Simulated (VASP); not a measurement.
# Ta5Si3N (P6_3/mcm) in VASP: further runs

Ta5Si3N is run at these levels: r2SCAN; tasks: single point.

All numbers are computed with VASP 6.6.1; they aren't measurements. Logs are shortened: lines on timing, memory, paths and dates and some standing lists are left out, and cuts for length are marked.

**1. The cell of the first run**

The structure is hexagonal, space group P6_3/mcm (No. 193). The conventional cell has a = 7.439 Å, b = 7.439 Å, c = 5.373 Å, α = 90.00°, β = 90.00°, γ = 120.00°. Within 3.3 Å of Ta (site symmetry m2m) lie 2 N at 2.20 Å and 5 Si at 2.62 to 2.97 Å and 10 Ta at 3.03 to 3.21 Å. Within 3.5 Å of Ta (site symmetry 32) lie 6 Si at 2.63 Å and 8 Ta at 2.69 to 3.21 Å. Within 3.5 Å of Si (site symmetry m2m) lie 9 Ta at 2.62 to 2.97 Å and 2 Si at 3.03 Å and 2 N at 3.30 Å. Within 2.9 Å of N (site symmetry -3m) lie 6 Ta at 2.20 Å and 2 N at 2.69 Å.

**2. Single point, r2SCAN**

Input file POSCAR:

```
Ta5Si3N
1.0
    7.4387710229      0.0000000000      0.0000000000
   -3.7193855115      6.4421646788      0.0000000000
    0.0000000000      0.0000000000      5.3733084355
Ta Si N
10 6 2
Direct
    0.0000000000      0.7649424716      0.2500000000
    0.0000000000      0.2350575284      0.7500000000
    0.2350575284      0.2350575284      0.2500000000
    0.7649424716      0.7649424716      0.7500000000
    0.7649424716      0.0000000000      0.2500000000
    0.2350575284      0.0000000000      0.7500000000
    0.6666666667      0.3333333333      0.0000000000
    0.3333333333      0.6666666667      0.0000000000
    0.3333333333      0.6666666667      0.5000000000
    0.6666666667      0.3333333333      0.5000000000
    0.0000000000      0.4052658818      0.2500000000
    0.0000000000      0.5947341182      0.7500000000
    0.5947341182      0.5947341182      0.2500000000
    0.4052658818      0.4052658818      0.7500000000
    0.4052658818      0.0000000000      0.2500000000
    0.5947341182      0.0000000000      0.7500000000
    0.0000000000      0.0000000000      0.0000000000
    0.0000000000      0.0000000000      0.5000000000
```

Input file INCAR.step1:

```
PREC = Accurate
ENCUT = 520
ISMEAR = 0
SIGMA = 0.1
LREAL = Auto
LASPH = True
NELM = 100
NBANDS = 87
GGA = PE
ALGO = Normal
EDIFF = 1E-4
LWAVE = True
LCHARG = False
KPAR = 4
```

Input file INCAR.step2:

```
PREC = Accurate
ENCUT = 520
EDIFF = 1E-7
ISMEAR = 0
SIGMA = 0.1
LREAL = Auto
LASPH = True
NELM = 100
ALGO = Normal
ISIF = 2
LWAVE = False
LCHARG = False
METAGGA = R2SCAN
LMIXTAU = True
NBANDS = 87
ISTART = 1
KPAR = 4
```

Input file KPOINTS:

```
regular mesh
0
Gamma
  6 6 8
```

Potentials or basis: VASP PAW PBE potentials, release 64 (Ta_pv, Si, N).

Started as:

```sh
$ cat potpaw_PBE.64/Ta_pv/POTCAR potpaw_PBE.64/Si/POTCAR potpaw_PBE.64/N/POTCAR > POTCAR
$ cp INCAR.step1 INCAR
$ mpirun -np 4 vasp_std > vasp.out
$ cp INCAR.step2 INCAR
$ mpirun -np 4 vasp_std > vasp.out
```

OUTCAR:

```text
PREC = Accurate
   ENCUT = 520
   EDIFF = 1E-7
   ISMEAR = 0
   LREAL = Auto
   LASPH = True
   NELM = 100
   ISIF = 2
   METAGGA = R2SCAN
   ISTART = 1

 ion  position               nearest neighbor table
   1  0.000  0.765  0.250-  17 2.20  18 2.20  13 2.62  15 2.62  11 2.68  12 2.97  12 2.97   5 3.03
                             3 3.03   4 3.21   4 3.21   6 3.21   6 3.21   9 3.21   8 3.21  10 3.21
   2  0.000  0.235  0.750-  17 2.20  18 2.20  14 2.62  16 2.62  12 2.68  11 2.97  11 2.97   6 3.03
                             4 3.03   3 3.21   3 3.21   5 3.21   5 3.21  10 3.21   7 3.21   8 3.21
   3  0.235  0.235  0.250-  17 2.20  18 2.20  11 2.62  15 2.62  13 2.68  14 2.97  14 2.97   5 3.03
                             1 3.03   2 3.21   2 3.21   6 3.21   6 3.21  10 3.21   7 3.21   8 3.21
   4  0.765  0.765  0.750-  17 2.20  18 2.20  12 2.62  16 2.62  14 2.68  13 2.97  13 2.97   6 3.03
                             2 3.03   1 3.21   1 3.21   5 3.21   5 3.21   9 3.21   8 3.21  10 3.21
   5  0.765  0.000  0.250-  17 2.20  18 2.20  11 2.62  13 2.62  15 2.68  16 2.97  16 2.97   3 3.03
                             1 3.03   2 3.21   2 3.21   4 3.21   4 3.21  10 3.21   7 3.21   8 3.21
   6  0.235  0.000  0.750-  17 2.20  18 2.20  12 2.62  14 2.62  16 2.68  15 2.97  15 2.97   4 3.03
                             2 3.03   1 3.21   1 3.21   3 3.21   3 3.21   9 3.21   8 3.21  10 3.21
   7  0.667  0.333  0.000-  11 2.63  16 2.63  12 2.63  15 2.63  14 2.63  13 2.63  10 2.69  10 2.69
                             2 3.21   5 3.21   6 3.21   1 3.21   3 3.21   4 3.21
   8  0.333  0.667  0.000-  12 2.63  15 2.63  11 2.63  16 2.63  13 2.63  14 2.63   9 2.69   9 2.69
                             1 3.21   6 3.21   5 3.21   2 3.21   4 3.21   3 3.21
   9  0.333  0.667  0.500-  12 2.63  15 2.63  11 2.63  16 2.63  13 2.63  14 2.63   8 2.69   8 2.69
                             1 3.21   6 3.21   5 3.21   2 3.21   4 3.21   3 3.21
  10  0.667  0.333  0.500-  11 2.63  16 2.63  12 2.63  15 2.63  14 2.63  13 2.63   7 2.69   7 2.69
                             2 3.21   5 3.21   6 3.21   1 3.21   3 3.21   4 3.21
  11  0.000  0.405  0.250-   3 2.62   5 2.62   7 2.63  10 2.63   9 2.63   8 2.63   1 2.68   2 2.97
                             2 2.97  12 3.03  12 3.03
  12  0.000  0.595  0.750-   4 2.62   6 2.62   8 2.63   9 2.63   7 2.63  10 2.63   2 2.68   1 2.97
                             1 2.97  11 3.03  11 3.03
  13  0.595  0.595  0.250-   1 2.62   5 2.62   8 2.63   9 2.63   7 2.63  10 2.63   3 2.68   4 2.97
                             4 2.97  14 3.03  14 3.03
  14  0.405  0.405  0.750-   2 2.62   6 2.62   7 2.63  10 2.63   9 2.63   8 2.63   4 2.68   3 2.97
                             3 2.97  13 3.03  13 3.03
  15  0.405  0.000  0.250-   1 2.62   3 2.62   8 2.63   9 2.63   7 2.63  10 2.63   5 2.68   6 2.97
                             6 2.97  16 3.03  16 3.03
  16  0.595  0.000  0.750-   2 2.62   4 2.62   7 2.63  10 2.63   9 2.63   8 2.63   6 2.68   5 2.97
                             5 2.97  15 3.03  15 3.03
  17  0.000  0.000  0.000-   5 2.20   6 2.20   3 2.20   4 2.20   1 2.20   2 2.20
  18  0.000  0.000  0.500-   5 2.20   6 2.20   3 2.20   4 2.20   1 2.20   2 2.20

  LATTYP: Found a hexagonal cell.
 ALAT       =     7.4387710229
 C/A-ratio  =     0.7223381952

  Lattice vectors:

 A1 = (   7.4387710229,   0.0000000000,   0.0000000000)
 A2 = (  -3.7193855115,   6.4421646788,   0.0000000000)
 A3 = (   0.0000000000,   0.0000000000,   5.3733084355)

Analysis of symmetry for initial positions (statically):
=====================================================================
 Subroutine PRICEL returns:
 Original cell was already a primitive cell.

 Routine SETGRP: Setting up the symmetry group for a
 hexagonal supercell.

 Subroutine GETGRP returns: Found 24 space group operations
 (whereof 12 operations were pure point group operations)
 out of a pool of 24 trial point group operations.

The static configuration has the point symmetry D_3d.
 The point group associated with its full space group is D_6h.

Analysis of symmetry for dynamics (positions and initial velocities):
=====================================================================
 Subroutine PRICEL returns:
 Original cell was already a primitive cell.

 Routine SETGRP: Setting up the symmetry group for a
 hexagonal supercell.

 Subroutine GETGRP returns: Found 24 space group operations
 (whereof 12 operations were pure point group operations)
 out of a pool of 24 trial point group operations.

The dynamic configuration has the point symmetry D_3d.
 The point group associated with its full space group is D_6h.

 Subroutine INISYM returns: Found 24 space group operations
 (whereof 12 operations are pure point group operations),
 and found     1 'primitive' translations

----------------------------------------------------------------------------------------

                                     Primitive cell

  volume of cell :     257.4985

  direct lattice vectors                    reciprocal lattice vectors
     7.438771023  0.000000000  0.000000000     0.134430808  0.077613663  0.000000000
    -3.719385512  6.442164679  0.000000000     0.000000000  0.155227327  0.000000000
     0.000000000  0.000000000  5.373308436     0.000000000  0.000000000  0.186105081

  length of vectors
     7.438771023  7.438771023  5.373308436     0.155227327  0.155227327  0.186105081

  position of ions in fractional coordinates (direct lattice)
     0.000000000  0.764942472  0.250000000
     0.000000000  0.235057528  0.750000000
     0.235057528  0.235057528  0.250000000
     0.764942472  0.764942472  0.750000000
     0.764942472  0.000000000  0.250000000
     0.235057528  0.000000000  0.750000000
[... 10 lines left out ...]
     0.000000000  0.000000000  0.000000000
     0.000000000  0.000000000  0.500000000

  ion indices of the primitive-cell ions
   primitive index   ion index
                 1           1
                 2           2
                 3           3
                 4           4
                 5           5
                 6           6
[... 10 lines left out ...]
                17          17
                18          18

----------------------------------------------------------------------------------------

 KPOINTS: regular mesh

Automatic generation of k-mesh.
 Grid dimensions read from file:
 generate k-points for:    6    6    8

 Generating k-lattice:

  Cartesian coordinates                     Fractional coordinates (reciprocal lattice)
     0.022405135  0.012935611  0.000000000     0.166666667  0.000000000  0.000000000
     0.000000000  0.025871221  0.000000000     0.000000000  0.166666667  0.000000000
     0.000000000  0.000000000  0.023263135     0.000000000  0.000000000  0.125000000

  Length of vectors
     0.025871221  0.025871221  0.023263135

  Shift w.r.t. Gamma in fractional coordinates (k-lattice)
     0.000000000  0.000000000  0.000000000

 Subroutine IBZKPT returns following result:
 ===========================================

 Found     35 irreducible k-points:

 Following reciprocal coordinates:
            Coordinates               Weight
  0.000000  0.000000  0.000000      1.000000
  0.166667 -0.000000  0.000000      6.000000
  0.333333 -0.000000  0.000000      6.000000
  0.500000  0.000000  0.000000      3.000000
  0.166667  0.166667  0.000000      6.000000
  0.333333  0.166667  0.000000     12.000000
[... 16 lines left out ...]
  0.166667 -0.000000  0.375000     12.000000
  0.333333 -0.000000  0.375000     12.000000
 [... further k-points ...]
   k-points           NKPTS =     35   k-points in BZ     NKDIM =     35   number of bands    NBANDS=     87
   number of dos      NEDOS =    301   number of ions     NIONS =     18
   total plane-waves  NPLWV = 125440
   dimension x,y,z NGX =    56 NGY =   56 NGZ =   40
   dimension x,y,z NGXF=   112 NGYF=  112 NGZF=   80
   ions per type =              10   6   2
   NGX,Y,Z   is equivalent  to a cutoff of  12.52, 12.52, 12.38 a.u.
   NGXF,Y,Z  is equivalent  to a cutoff of  25.03, 25.03, 24.75 a.u.
 SYSTEM =  unknown system
   PREC   = accura    normal or accurate (medium, high low for compatibility)
   ISTART =      1    job   : 0-new  1-cont  2-samecut
   ICHARG =      0    charge: 1-file 2-atom 10-const
   ISPIN  =      1    spin polarized calculation?
   LNONCOLLINEAR =      F non collinear calculations
   LSORBIT =      F    spin-orbit coupling
   LASPH  =      T    aspherical Exc in radial PAW
   ENCUT  =  520.0 eV  38.22 Ry    6.18 a.u.  13.83 13.83  9.99*2*pi/ulx,y,z
   NELM   =    100;   NELMIN=  2; NELMDL=  0     # of ELM steps
   EDIFF  = 0.1E-06   stopping-criterion for ELM
   LREAL  =      T    real-space projection
   EDIFFG = 0.1E-05   stopping-criterion for IOM
   NSW    =      0    number of steps for IOM
   IBRION =     -1    ionic relax: 0-MD 1-quasi-New 2-CG
   NFREE  =      0    steps in history (QN), initial steepest desc. (CG)
   ISIF   =      2    stress and relaxation
   ISYM   =      2    0-nonsym 1-usesym 2-fastsym
   POTIM  = 0.5000    time-step for ionic-motion
   TEBEG  =    0.0;   TEEND  =   0.0 temperature during run
   PSTRESS=    0.0 pullay stress
   NELECT =     144.0000    total number of electrons
   NUPDOWN=      -1.0000    fix difference up-down
   EMIN   =  10.00;   EMAX   =-10.00  energy-range for DOS
   EFERMI =   0.00;   METHOD = LEGACY
   ISMEAR =     0;   SIGMA  =   0.10  broadening in eV -4-tet -1-fermi 0-gaus
   EFERMI_NEDOS =   21; number of points for ismear=-14 and -15
   IALGO  =     38    algorithm
   IMIX   =      4    mixing-type and parameters
     AMIX     =   0.40;   BMIX     =  1.00
     AMIX_MAG =   1.60;   BMIX_MAG =  1.00
  volume/ion in A,a.u.               =      14.31        96.54
  Fermi-wavevector in a.u.,A,eV,Ry     =   1.348768  2.548803 24.751397  1.819176
  Thomas-Fermi vector in A             =   2.476410
   LORBIT       =      0    0 simple, 1 ext, 2 COOP (PROOUT), +10 PAW based schemes
   METAGGA = R2SCAN    functional components
   LHFCALC =     F    Hartree Fock is set to
   AEXX    =    0.0000 exact exchange contribution
   IVDW    =     0    specifies the selected vdW correction
   LEPSILON=     F    determine dielectric tensor
   LRPA    =     F    only Hartree local field effects (RPA)
 non-spin polarized calculation
 Gauss-broadening in eV      SIGMA  =   0.10
  energy-cutoff  :      520.00
  volume of cell :      257.50
 maximum number of plane-waves:      6968
 NGX is ok and might be reduce to    56
   NGX = 27   NGY = 27   NGZ = 19

 number of electron     144.0000005 magnetization

 Free energy of the ion-electron system (eV)
  ---------------------------------------------------
  ext. energy  EPLUGINS =         0.00000000
  ---------------------------------------------------
  free energy    TOTEN  =      -570.06920398 eV

  energy without entropy =     -570.04074176  energy(sigma->0) =     -570.05497287

 E-fermi :   8.5824     XC(G=0): -13.6087

 val. band max:        8.5764404983   @ k =   0.3333   0.1667   0.3750
 cond. band min:       8.5996551738   @ k =   0.5000   0.0000   0.3750
 fundamental gap:      0.0232146755
 Fermi energy:         8.5823768135

 k-point     1 :       0.0000    0.0000    0.0000
  band No.  band energies     occupation
      1     -28.2276      2.00000
      2     -28.1582      2.00000
      3     -28.1047      2.00000
      4     -27.9797      2.00000
      5     -27.9797      2.00000
      6     -27.9069      2.00000
[... 2077 lines left out ...]
     83      10.4501      0.00000
     84      10.8433      0.00000

 [... further k-points ...]

 [bands above 84 left out]

------------------------ aborting loop because EDIFF is reached ----------------------------------------

  FORCE on cell =-STRESS in cart. coord.  units (eV):
  Direction    XX          YY          ZZ          XY          YZ          ZX
  --------------------------------------------------------------------------------------
  -------------------------------------------------------------------------------------
  Total        1.0130921      1.0130921      1.3170193     -0.0000000      0.0000000      0.0000000
  in kB        6.3035430      6.3035430      8.1946032     -0.0000000      0.0000000      0.0000000
  external PRESSURE =       6.9338964 kB  Pullay stress =       0.0000000 kB

 VOLUME and BASIS-vectors are now :
 -----------------------------------------------------------------------------
  energy-cutoff  :      520.00
  volume of cell :      257.50
      direct lattice vectors                 reciprocal lattice vectors
     7.438771023  0.000000000  0.000000000     0.134430808  0.077613663  0.000000000
    -3.719385512  6.442164679  0.000000000     0.000000000  0.155227327  0.000000000
     0.000000000  0.000000000  5.373308436     0.000000000  0.000000000  0.186105081

 POSITION                                       TOTAL-FORCE (eV/Angst)
 -----------------------------------------------------------------------------------
     -2.84512      4.92789      1.34333         0.023574     -0.040831      0.000000
     -0.87427      1.51428      4.02998        -0.023574      0.040831      0.000000
      0.87427      1.51428      1.34333         0.023574      0.040831      0.000000
      2.84512      4.92789      4.02998        -0.023574     -0.040831      0.000000
      5.69023      0.00000      1.34333        -0.047148      0.000000      0.000000
      1.74854      0.00000      4.02998         0.047148     -0.000000     -0.000000
[... 10 lines left out ...]
      0.00000      0.00000      0.00000        -0.000000      0.000000      0.000000
      0.00000      0.00000      2.68665        -0.000000      0.000000      0.000000
 -----------------------------------------------------------------------------------
    total drift:                                0.000000     -0.000000     -0.000000

  FREE ENERGIE OF THE ION-ELECTRON SYSTEM (eV)
  ---------------------------------------------------
  free  energy   TOTEN  =      -570.0692039837 eV

  energy  without entropy=     -570.0407417638  energy(sigma->0) =     -570.05497287
```

Wall time 10 min (4 MPI ranks of Intel Xeon Platinum 8488C (Sapphire Rapids), shared host); peak memory 0.7 GiB.

Results:

- Free energy: -570.0692 eV
- Pressure: 0.7 GPa
- Largest force: 0.047 eV/Å
- Band gap on the k mesh: zero (bands 72 and 73 overlap by 1.85 eV)

Forces on the atoms (eV/Å):
```
Ta   0.024 -0.041  0.000
Ta  -0.024  0.041  0.000
Ta   0.024  0.041  0.000
Ta  -0.024 -0.041  0.000
Ta  -0.047  0.000  0.000
Ta   0.047  0.000  0.000
Ta   0.000  0.000  0.000
Ta   0.000  0.000  0.000
Ta   0.000  0.000  0.000
Ta   0.000  0.000  0.000
Si  -0.001  0.002  0.000
Si   0.001 -0.002  0.000
Si  -0.001 -0.002  0.000
Si   0.001  0.002  0.000
Si   0.002  0.000  0.000
Si  -0.002  0.000  0.000
N    0.000  0.000  0.000
N    0.000  0.000  0.000
```

Stress tensor (GPa, compression positive):
```
0.63 0.00 0.00
0.00 0.63 0.00
0.00 0.00 0.82
```

Levels at points of the mesh, in eV from the Fermi level:
```csv
k point,band 70,band 71,band 72,band 73,band 74,band 75
"(0.00, 0.00, 0.00)",-0.96,-0.41,1.13,1.13,1.26,1.35
"(0.50, 0.00, 0.00)",-0.80,-0.39,-0.35,0.19,0.47,0.48
"(0.00, 0.00, 0.50)",-0.27,-0.27,-0.27,0.03,0.03,0.93
"(0.50, 0.00, 0.50)",-0.69,-0.51,-0.51,-0.09,-0.09,0.33
```

Caveat: the PAW data sets were made with another functional, which shifts forces and pressure a little; spin-orbit coupling is left out, which moves the levels of the heavy elements.

**3. Single point, r2SCAN**

POSCAR is that of step 2.

Input file INCAR.step1:

```
SYSTEM = Ta5Si3N
PREC = Accurate
ENCUT = 520
ISMEAR = 0
SIGMA = 0.1
LREAL = Auto
LASPH = .TRUE.
NELM = 100
NBANDS = 87
GGA = PE
ALGO = Normal
EDIFF = 1E-4
LWAVE = .TRUE.
LCHARG = .FALSE.
KPAR = 4
```

Input file INCAR.step2:

```
SYSTEM = Ta5Si3N
PREC = Accurate
ENCUT = 520
EDIFF = 1E-6
ISMEAR = 0
SIGMA = 0.1
LREAL = Auto
LASPH = .TRUE.
NELM = 100
ALGO = Normal
ISIF = 2
LWAVE = .FALSE.
LCHARG = .FALSE.
METAGGA = R2SCAN
LMIXTAU = .TRUE.
NBANDS = 87
ISTART = 1
KPAR = 4
```

Input file KPOINTS:

```
regular mesh
0
G
  6 6 8
  0 0 0
```

Potentials or basis: VASP PAW PBE potentials, release 64 (Ta_pv, Si, N).

Started as:

```sh
$ cat potpaw_PBE.64/Ta_pv/POTCAR potpaw_PBE.64/Si/POTCAR potpaw_PBE.64/N/POTCAR > POTCAR
$ cp INCAR.step1 INCAR
$ mpirun -np 4 vasp_std > vasp.out
$ cp INCAR.step2 INCAR
$ mpirun -np 4 vasp_std > vasp.out
```

Run time: 30 min. Hardware: 4 MPI ranks of Oxide Virtual Turin-like, shared host; peak memory 0.69 GiB.

Results (log left out):

```
Free energy            : -570.0692 eV
Pressure               : 0.7 GPa
Largest force          : 0.047 eV/Å
Band gap on the k mesh : zero (bands 72 and 73 overlap by 1.85 eV)
```

Forces in eV/Å, atoms in the order of the input:
```
Ta   0.024 -0.041  0.000
Ta  -0.024  0.041  0.000
Ta   0.024  0.041  0.000
Ta  -0.024 -0.041  0.000
Ta  -0.047  0.000  0.000
Ta   0.047  0.000  0.000
Ta   0.000  0.000  0.000
Ta   0.000  0.000  0.000
Ta   0.000  0.000  0.000
Ta   0.000  0.000  0.000
Si  -0.001  0.002  0.000
Si   0.001 -0.002  0.000
Si  -0.001 -0.002  0.000
Si   0.001  0.002  0.000
Si   0.002  0.000  0.000
Si  -0.002  0.000  0.000
N    0.000  0.000  0.000
N    0.000  0.000  0.000
```

Stress tensor (GPa, compression positive):
```
0.63 0.00 0.00
0.00 0.63 0.00
0.00 0.00 0.82
```

Levels at points of the mesh, in eV from the Fermi level:
| k point | band 69 | band 70 | band 71 | band 72 | band 73 | band 74 | band 75 | band 76 |
| --- | --- | --- | --- | --- | --- | --- | --- | --- |
| (0.00, 0.00, 0.00) | -0.96 | -0.96 | -0.41 | 1.13 | 1.13 | 1.26 | 1.35 | 1.35 |
| (0.50, 0.00, 0.00) | -1.56 | -0.80 | -0.39 | -0.35 | 0.19 | 0.47 | 0.48 | 0.92 |
| (0.00, 0.00, 0.50) | -0.27 | -0.27 | -0.27 | -0.27 | 0.03 | 0.03 | 0.93 | 0.93 |
| (0.50, 0.00, 0.50) | -0.69 | -0.69 | -0.51 | -0.51 | -0.09 | -0.09 | 0.33 | 0.33 |

Caveat: the PAW data sets were made with another functional, which shifts forces and pressure a little; spin-orbit coupling is left out, which moves the levels of the heavy elements.

The gap in the log of VASP goes by the Fermi energy; the results here count the filled bands.